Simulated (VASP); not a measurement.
# SrLiAlF6 (P-31c) in VASP: electric field gradients with r2SCAN

Aim: the electric field gradients of SrLiAlF6 with r2SCAN.

Everything below comes from runs of VASP 6.6.1. Logs are shortened: lines on timing, memory, paths and dates and some standing lists are left out, and cuts for length are marked.

## 1. The cell of the first run

It takes space group P-31c (No. 163, trigonal). Conventional cell: a = 5.040 Å, b = 5.040 Å, c = 10.247 Å, α = 90.00°, β = 90.00°, γ = 120.00°. Within 2.6 Å of Li (site symmetry 32) lie 6 F at 1.99 Å. Within 3.2 Å of Sr (site symmetry -3) lie 6 F at 2.42 Å. Al (site symmetry 32) has 6 F at 1.81 Å within 2.4 Å. F (site symmetry 1) has 1 Al at 1.81 Å and 1 Li at 1.99 Å and 1 Sr at 2.42 Å and 4 F at 2.44 to 2.66 Å within 2.7 Å.

## 2. Electric field gradients, r2SCAN

Input file POSCAR:

```
SrLiAlF6
1.0
    5.0403757914      0.0000000000      0.0000000000
   -2.5201878957      4.3650934800      0.0000000000
    0.0000000000      0.0000000000     10.2466022400
Li Sr Al F
2 2 2 12
Direct
    0.3333333333      0.6666666667      0.2500000000
    0.6666666667      0.3333333333      0.7500000000
    0.0000000000      0.0000000000      0.0000000000
    0.0000000000      0.0000000000      0.5000000000
    0.6666666667      0.3333333333      0.2500000000
    0.3333333333      0.6666666667      0.7500000000
    0.3860677733      0.0279361067      0.1489532300
    0.6139322267      0.6418683333      0.6489532300
    0.3581316667      0.9720638933      0.6489532300
    0.0279361067      0.3860677733      0.6489532300
    0.9720638933      0.6139322267      0.3510467700
    0.9720638933      0.3581316667      0.1489532300
    0.6418683333      0.6139322267      0.1489532300
    0.6418683333      0.0279361067      0.3510467700
    0.0279361067      0.6418683333      0.8510467700
    0.3860677733      0.3581316667      0.3510467700
    0.6139322267      0.9720638933      0.8510467700
    0.3581316667      0.3860677733      0.8510467700
```

Input file INCAR.step1:

```
ALGO = Normal
EDIFF = 1E-4
ENCUT = 520
GGA = PE
ISMEAR = -1
LASPH = True
LCHARG = False
LREAL = Auto
LWAVE = True
NBANDS = 73
NELM = 100
PREC = Accurate
SIGMA = 0.02
```

Input file INCAR.step2:

```
ALGO = Normal
EDIFF = 1E-8
ENCUT = 520
ISIF = 2
ISMEAR = -1
ISTART = 1
LASPH = True
LCHARG = False
LEFG = True
LMIXTAU = True
LREAL = Auto
LWAVE = False
METAGGA = R2SCAN
NBANDS = 73
NELM = 100
PREC = Accurate
SIGMA = 0.02
```

Input file KPOINTS:

```
k-points
0
Gamma
  5 5 3
```

Potentials or basis: VASP PAW PBE potentials, release 64 (Li_sv, Sr_sv, Al, F).

Run with:

```sh
$ cat potpaw_PBE.64/Li_sv/POTCAR potpaw_PBE.64/Sr_sv/POTCAR potpaw_PBE.64/Al/POTCAR potpaw_PBE.64/F/POTCAR > POTCAR
$ cp INCAR.step1 INCAR
$ mpirun -np 1 vasp_std > vasp.out
$ cp INCAR.step2 INCAR
$ mpirun -np 1 vasp_std > vasp.out
```

OUTCAR:

```text
EDIFF = 1E-8
   ENCUT = 520
   ISIF = 2
   ISMEAR = -1
   ISTART = 1
   LASPH = True
   LREAL = Auto
   METAGGA = R2SCAN
   NELM = 100
   PREC = Accurate

 ion  position               nearest neighbor table
   1  0.333  0.667  0.250-  11 1.99  13 1.99  12 1.99  16 1.99   7 1.99  14 1.99   5 2.91   5 2.91
                             5 2.91
   2  0.667  0.333  0.750-  10 1.99  18 1.99  15 1.99   8 1.99  17 1.99   9 1.99   6 2.91   6 2.91
                             6 2.91
   3  0.000  0.000  0.000-   7 2.42  17 2.42  13 2.42  18 2.42  12 2.42  15 2.42  12 3.52  15 3.52
                            13 3.52  18 3.52   7 3.52  17 3.52   6 3.88   5 3.88   5 3.88   6 3.88
   4  0.000  0.000  0.500-  11 2.42  10 2.42  16 2.42   8 2.42  14 2.42   9 2.42  14 3.52   9 3.52
                            16 3.52   8 3.52  11 3.52  10 3.52   6 3.88   5 3.88   5 3.88   6 3.88
   5  0.667  0.333  0.250-  12 1.81  14 1.81  11 1.81   7 1.81  16 1.81  13 1.81   1 2.91   1 2.91
                             1 2.91   4 3.88   3 3.88   3 3.88   4 3.88   3 3.88   4 3.88
   6  0.333  0.667  0.750-  15 1.81   9 1.81  10 1.81  17 1.81   8 1.81  18 1.81   2 2.91   2 2.91
                             2 2.91   4 3.88   3 3.88   4 3.88   3 3.88   4 3.88   3 3.88
   7  0.386  0.028  0.149-   5 1.81   1 1.99   3 2.42   3 3.52
   8  0.614  0.642  0.649-   6 1.81   2 1.99   4 2.42   4 3.52
   9  0.358  0.972  0.649-   6 1.81   2 1.99   4 2.42   4 3.52
  10  0.028  0.386  0.649-   6 1.81   2 1.99   4 2.42   4 3.52
  11  0.972  0.614  0.351-   5 1.81   1 1.99   4 2.42   4 3.52
  12  0.972  0.358  0.149-   5 1.81   1 1.99   3 2.42   3 3.52
  13  0.642  0.614  0.149-   5 1.81   1 1.99   3 2.42   3 3.52
  14  0.642  0.028  0.351-   5 1.81   1 1.99   4 2.42   4 3.52
  15  0.028  0.642  0.851-   6 1.81   2 1.99   3 2.42   3 3.52
  16  0.386  0.358  0.351-   5 1.81   1 1.99   4 2.42   4 3.52
  17  0.614  0.972  0.851-   6 1.81   2 1.99   3 2.42   3 3.52
  18  0.358  0.386  0.851-   6 1.81   2 1.99   3 2.42   3 3.52

  LATTYP: Found a hexagonal cell.
 ALAT       =     5.0403757914
 C/A-ratio  =     2.0329044230

  Lattice vectors:

 A1 = (   5.0403757914,   0.0000000000,   0.0000000000)
 A2 = (  -2.5201878957,   4.3650934800,   0.0000000000)
 A3 = (   0.0000000000,   0.0000000000,  10.2466022400)

Analysis of symmetry for initial positions (statically):
=====================================================================
 Subroutine PRICEL returns:
 Original cell was already a primitive cell.

 Routine SETGRP: Setting up the symmetry group for a
 hexagonal supercell.

 Subroutine GETGRP returns: Found 12 space group operations
 (whereof  6 operations were pure point group operations)
 out of a pool of 24 trial point group operations.
[... 1074 lines left out ...]
  Total        1.0539003      1.0539003      1.3387100     -0.0000000      0.0000000      0.0000000
  in kB        7.4898613      7.4898613      9.5139477     -0.0000000      0.0000000      0.0000000
  external PRESSURE =       8.1645567 kB  Pullay stress =       0.0000000 kB

 VOLUME and BASIS-vectors are now :
 -----------------------------------------------------------------------------
  energy-cutoff  :      520.00
  volume of cell :      225.44
      direct lattice vectors                 reciprocal lattice vectors
     5.040375791  0.000000000  0.000000000     0.198397906  0.114545084  0.000000000
    -2.520187896  4.365093480  0.000000000     0.000000000  0.229090168  0.000000000
     0.000000000  0.000000000 10.246602240     0.000000000  0.000000000  0.097593327

 POSITION                                       TOTAL-FORCE (eV/Angst)
 -----------------------------------------------------------------------------------
     -0.00000      2.91006      2.56165         0.000000     -0.000000      0.000000
      2.52019      1.45503      7.68495        -0.000000      0.000000      0.000000
      0.00000      0.00000      0.00000         0.000000      0.000000      0.000000
      0.00000      0.00000      5.12330         0.000000      0.000000      0.000000
      2.52019      1.45503      2.56165         0.000000     -0.000000      0.000000
     -0.00000      2.91006      7.68495         0.000000      0.000000      0.000000
[... 10 lines left out ...]
      0.64467      4.24315      8.72034        -0.009809      0.021980      0.011974
      0.83215      1.68522      8.72034         0.023940     -0.002495      0.011974
 -----------------------------------------------------------------------------------
    total drift:                                0.000001     -0.000001     -0.000000

  FREE ENERGIE OF THE ION-ELECTRON SYSTEM (eV)
  ---------------------------------------------------
  free  energy   TOTEN  =      -155.3997864192 eV

  energy  without entropy=     -155.3997864192  energy(sigma->0) =     -155.39978642

 Electric field gradients (V/A^2)
---------------------------------------------------------------------
 ion       V_xx      V_yy      V_zz      V_xy      V_xz      V_yz
---------------------------------------------------------------------
   1       0.127     0.125    -0.253    -0.002    -0.000    -0.000
   2       0.127     0.125    -0.253    -0.002    -0.000    -0.000
   3      21.549    21.549   -43.097     0.000    -0.000    -0.000
   4      21.549    21.549   -43.097     0.000    -0.000    -0.000
   5      -0.369    -0.369     0.737     0.000     0.000     0.000
   6      -0.369    -0.369     0.737     0.000     0.000     0.000
[... 10 lines left out ...]
  17     -18.141    19.952    -1.811    18.355    21.863    34.634
  18      -5.467     7.277    -1.810   -25.668    19.062   -36.251
---------------------------------------------------------------------

 Electric field gradients after diagonalization (V/A^2)
 (convention: |V_zz| > |V_xx| > |V_yy|)
----------------------------------------------------------------------
 ion       V_xx      V_yy      V_zz     asymmetry (V_yy - V_xx)/ V_zz
----------------------------------------------------------------------
   1       0.128     0.124    -0.253       0.016
   2       0.128     0.124    -0.253       0.016
   3      21.549    21.549   -43.097       0.000
   4      21.549    21.549   -43.097       0.000
   5      -0.369    -0.369     0.737       0.000
   6      -0.369    -0.369     0.737       0.000
[... 10 lines left out ...]
  17     -34.285   -21.563    55.847       0.228
  18     -34.284   -21.561    55.845       0.228
----------------------------------------------------------------------

           NMR quadrupolar parameters

 Cq : quadrupolar parameter    Cq=e*Q*V_zz/h
 eta: asymmetry parameters     (V_yy - V_xx)/ V_zz
 Q  : nuclear electric quadrupole moment in mb (millibarn)
----------------------------------------------------------------------
 ion       Cq(MHz)       eta       Q (mb)
----------------------------------------------------------------------
   1      -0.001       0.016       1.000
   2      -0.001       0.016       1.000
   3      -0.104       0.000       1.000
   4      -0.104       0.000       1.000
   5       0.002       0.000       1.000
   6       0.002       0.000       1.000
[... 10 lines left out ...]
  17       0.135       0.228       1.000
  18       0.135       0.228       1.000
----------------------------------------------------------------------
```

OUTCAR.step1:

```text
EDIFF = 1E-4
   ENCUT = 520
   GGA = PE
   ISMEAR = -1
   LASPH = True
   LREAL = Auto
   NELM = 100
[... 1142 lines left out ...]
      2.52019      1.45503      2.56165         0.000000      0.000000      0.000000
     -0.00000      2.91006      7.68495         0.000000     -0.000000      0.000000
[... 10 lines left out ...]
      0.64467      4.24315      8.72034         0.099401      0.193698      0.220193
      0.83215      1.68522      8.72034         0.118047     -0.182933      0.220193
 -----------------------------------------------------------------------------------
    total drift:                                0.000001     -0.000001     -0.000000

  FREE ENERGIE OF THE ION-ELECTRON SYSTEM (eV)
  ---------------------------------------------------
  free  energy   TOTEN  =      -100.6674205836 eV

  energy  without entropy=     -100.6674205836  energy(sigma->0) =     -100.66742058
```

Wall time 30 min (1 thread of Intel Xeon 6975P-C (Granite Rapids), shared host); peak memory 0.46 GiB.

Results:

| Item | Value |
| --- | --- |
| Free energy | -155.3998 eV |
| Largest force | 0.027 eV/Å |
| Band gap on the k mesh | 8.43 eV (least direct gap 8.47 eV) |
| Largest electric field gradient by atom | Li -0.3; Sr -43.1; Al +0.7; F +55.8 V/Å² |

Forces in eV/Å, atoms in the order of the input:
```
Li   0.000  0.000  0.000
Li   0.000  0.000  0.000
Sr   0.000  0.000  0.000
Sr   0.000  0.000  0.000
Al   0.000  0.000  0.000
Al   0.000  0.000  0.000
F    0.010 -0.022 -0.012
F    0.014 -0.019 -0.012
F    0.010  0.022 -0.012
F   -0.024 -0.002 -0.012
F    0.024  0.002  0.012
F    0.014  0.019 -0.012
F   -0.024  0.002 -0.012
F   -0.010 -0.022  0.012
F   -0.014 -0.019  0.012
F   -0.014  0.019  0.012
F   -0.010  0.022  0.012
F    0.024 -0.002  0.012
```

Levels at points of the mesh, in eV from the valence-band top:
```
           k point  band 54  band 55  band 56  band 57  band 58  band 59  band 60  band 61  band 62  band 63
(0.00, 0.00, 0.00)    -0.24    -0.15    -0.15    -0.03    -0.03     8.43     9.79    10.60    10.88    10.88
```

Electric field gradients, principal values (V/Å²):
| atom | least | middle | greatest (by size) |
| --- | --- | --- | --- |
| 1 Li | 0.124 | 0.128 | -0.253 |
| 2 Li | 0.124 | 0.128 | -0.253 |
| 3 Sr | 21.549 | 21.549 | -43.097 |
| 4 Sr | 21.549 | 21.549 | -43.097 |
| 5 Al | -0.369 | -0.369 | 0.737 |
| 6 Al | -0.369 | -0.369 | 0.737 |
| 7 F | -21.563 | -34.285 | 55.847 |
| 8 F | -21.561 | -34.284 | 55.845 |
| 9 F | -21.560 | -34.285 | 55.845 |
| 10 F | -21.563 | -34.285 | 55.847 |
| 11 F | -21.563 | -34.285 | 55.847 |
| 12 F | -21.560 | -34.285 | 55.845 |
| 13 F | -21.561 | -34.284 | 55.845 |
| 14 F | -21.560 | -34.285 | 55.845 |
| 15 F | -21.560 | -34.285 | 55.845 |
| 16 F | -21.561 | -34.284 | 55.845 |
| 17 F | -21.563 | -34.285 | 55.847 |
| 18 F | -21.561 | -34.284 | 55.845 |

Caveat: the cutoff is under 1.25 times the usual one of these potentials, so pressure, stress and relaxed cells hold a basis-set (Pulay) error; without QUAD_EFG the Cq values of the log hold for a quadrupole moment of 1 mb, not for the nuclei; the PAW data sets were made with another functional, which shifts forces and pressure a little. A k mesh can miss the band edges.
